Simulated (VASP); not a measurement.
A run of VASP 6.6.1 is set up as follows.

Contents of POSCAR:

```
PW
1.0
    5.7548620306      0.0000000000      0.0000000000
    0.0000000000      3.2594443336      0.0000000000
    0.0000000000      0.0000000000      6.2601866308
P W
4 4
Direct
    0.8000000000      0.7500000000      0.6200000000
    0.2000000000      0.2500000000      0.3800000000
    0.7000000000      0.2500000000      0.1200000000
    0.3000000000      0.7500000000      0.8800000000
    0.0000000000      0.7500000000      0.1750000000
    0.0000000000      0.2500000000      0.8250000000
    0.5000000000      0.2500000000      0.6750000000
    0.5000000000      0.7500000000      0.3250000000
```

INCAR.step1

```
SYSTEM = PW
PREC = Accurate ; ENCUT = 520
ISMEAR = -1 ; SIGMA = 0.01
LREAL = .FALSE. ; LASPH = .TRUE.
NELM = 80 ; NBANDS = 48
GGA = PE ; ALGO = Normal
EDIFF = 1E-4 ; LWAVE = .TRUE.
LCHARG = .FALSE.
```

The input INCAR.step2:

```
SYSTEM = PW
PREC = Accurate ; ENCUT = 520
EDIFF = 1E-6 ; ISMEAR = -1
SIGMA = 0.01 ; LREAL = .FALSE.
LASPH = .TRUE. ; NELM = 80
ALGO = Normal ; ISIF = 2
LWAVE = .FALSE. ; LCHARG = .FALSE.
METAGGA = R2SCAN ; LMIXTAU = .TRUE.
NBANDS = 48 ; ISTART = 1
```

File KPOINTS:

```
regular mesh
0
G
  5 8 5
  0 0 0
```

Potentials or basis: VASP PAW PBE potentials, release 64 (P, W_sv).

Run with:

```console
$ cat potpaw_PBE.64/P/POTCAR potpaw_PBE.64/W_sv/POTCAR > POTCAR
$ cp INCAR.step1 INCAR
$ mpirun -np 1 vasp_std > vasp.out
$ cp INCAR.step2 INCAR
$ mpirun -np 1 vasp_std > vasp.out
```

**Question.** What does it give for the band gap on the k mesh?

**Answer.** Zero (bands 38 and 39 overlap by 1.51 eV).

**Question.** Predict the largest force.

**Answer.** 2.832 eV/Å.

Stress tensor (GPa, compression positive):
```
11.31  0.00  0.00
 0.00 18.51  0.00
 0.00  0.00 12.00
```

Caveat: the stress differs along the axes, from 11 to 19 GPa; the PAW data sets were made with another functional, which shifts forces and pressure a little; spin-orbit coupling is left out, which moves the levels of the heavy elements.

Run time: the r2SCAN single point behind this (8 atoms in its input) took 4.7 min of wall time on one MPI rank of Intel Xeon 6975P-C (Granite Rapids). The host was shared with other jobs.
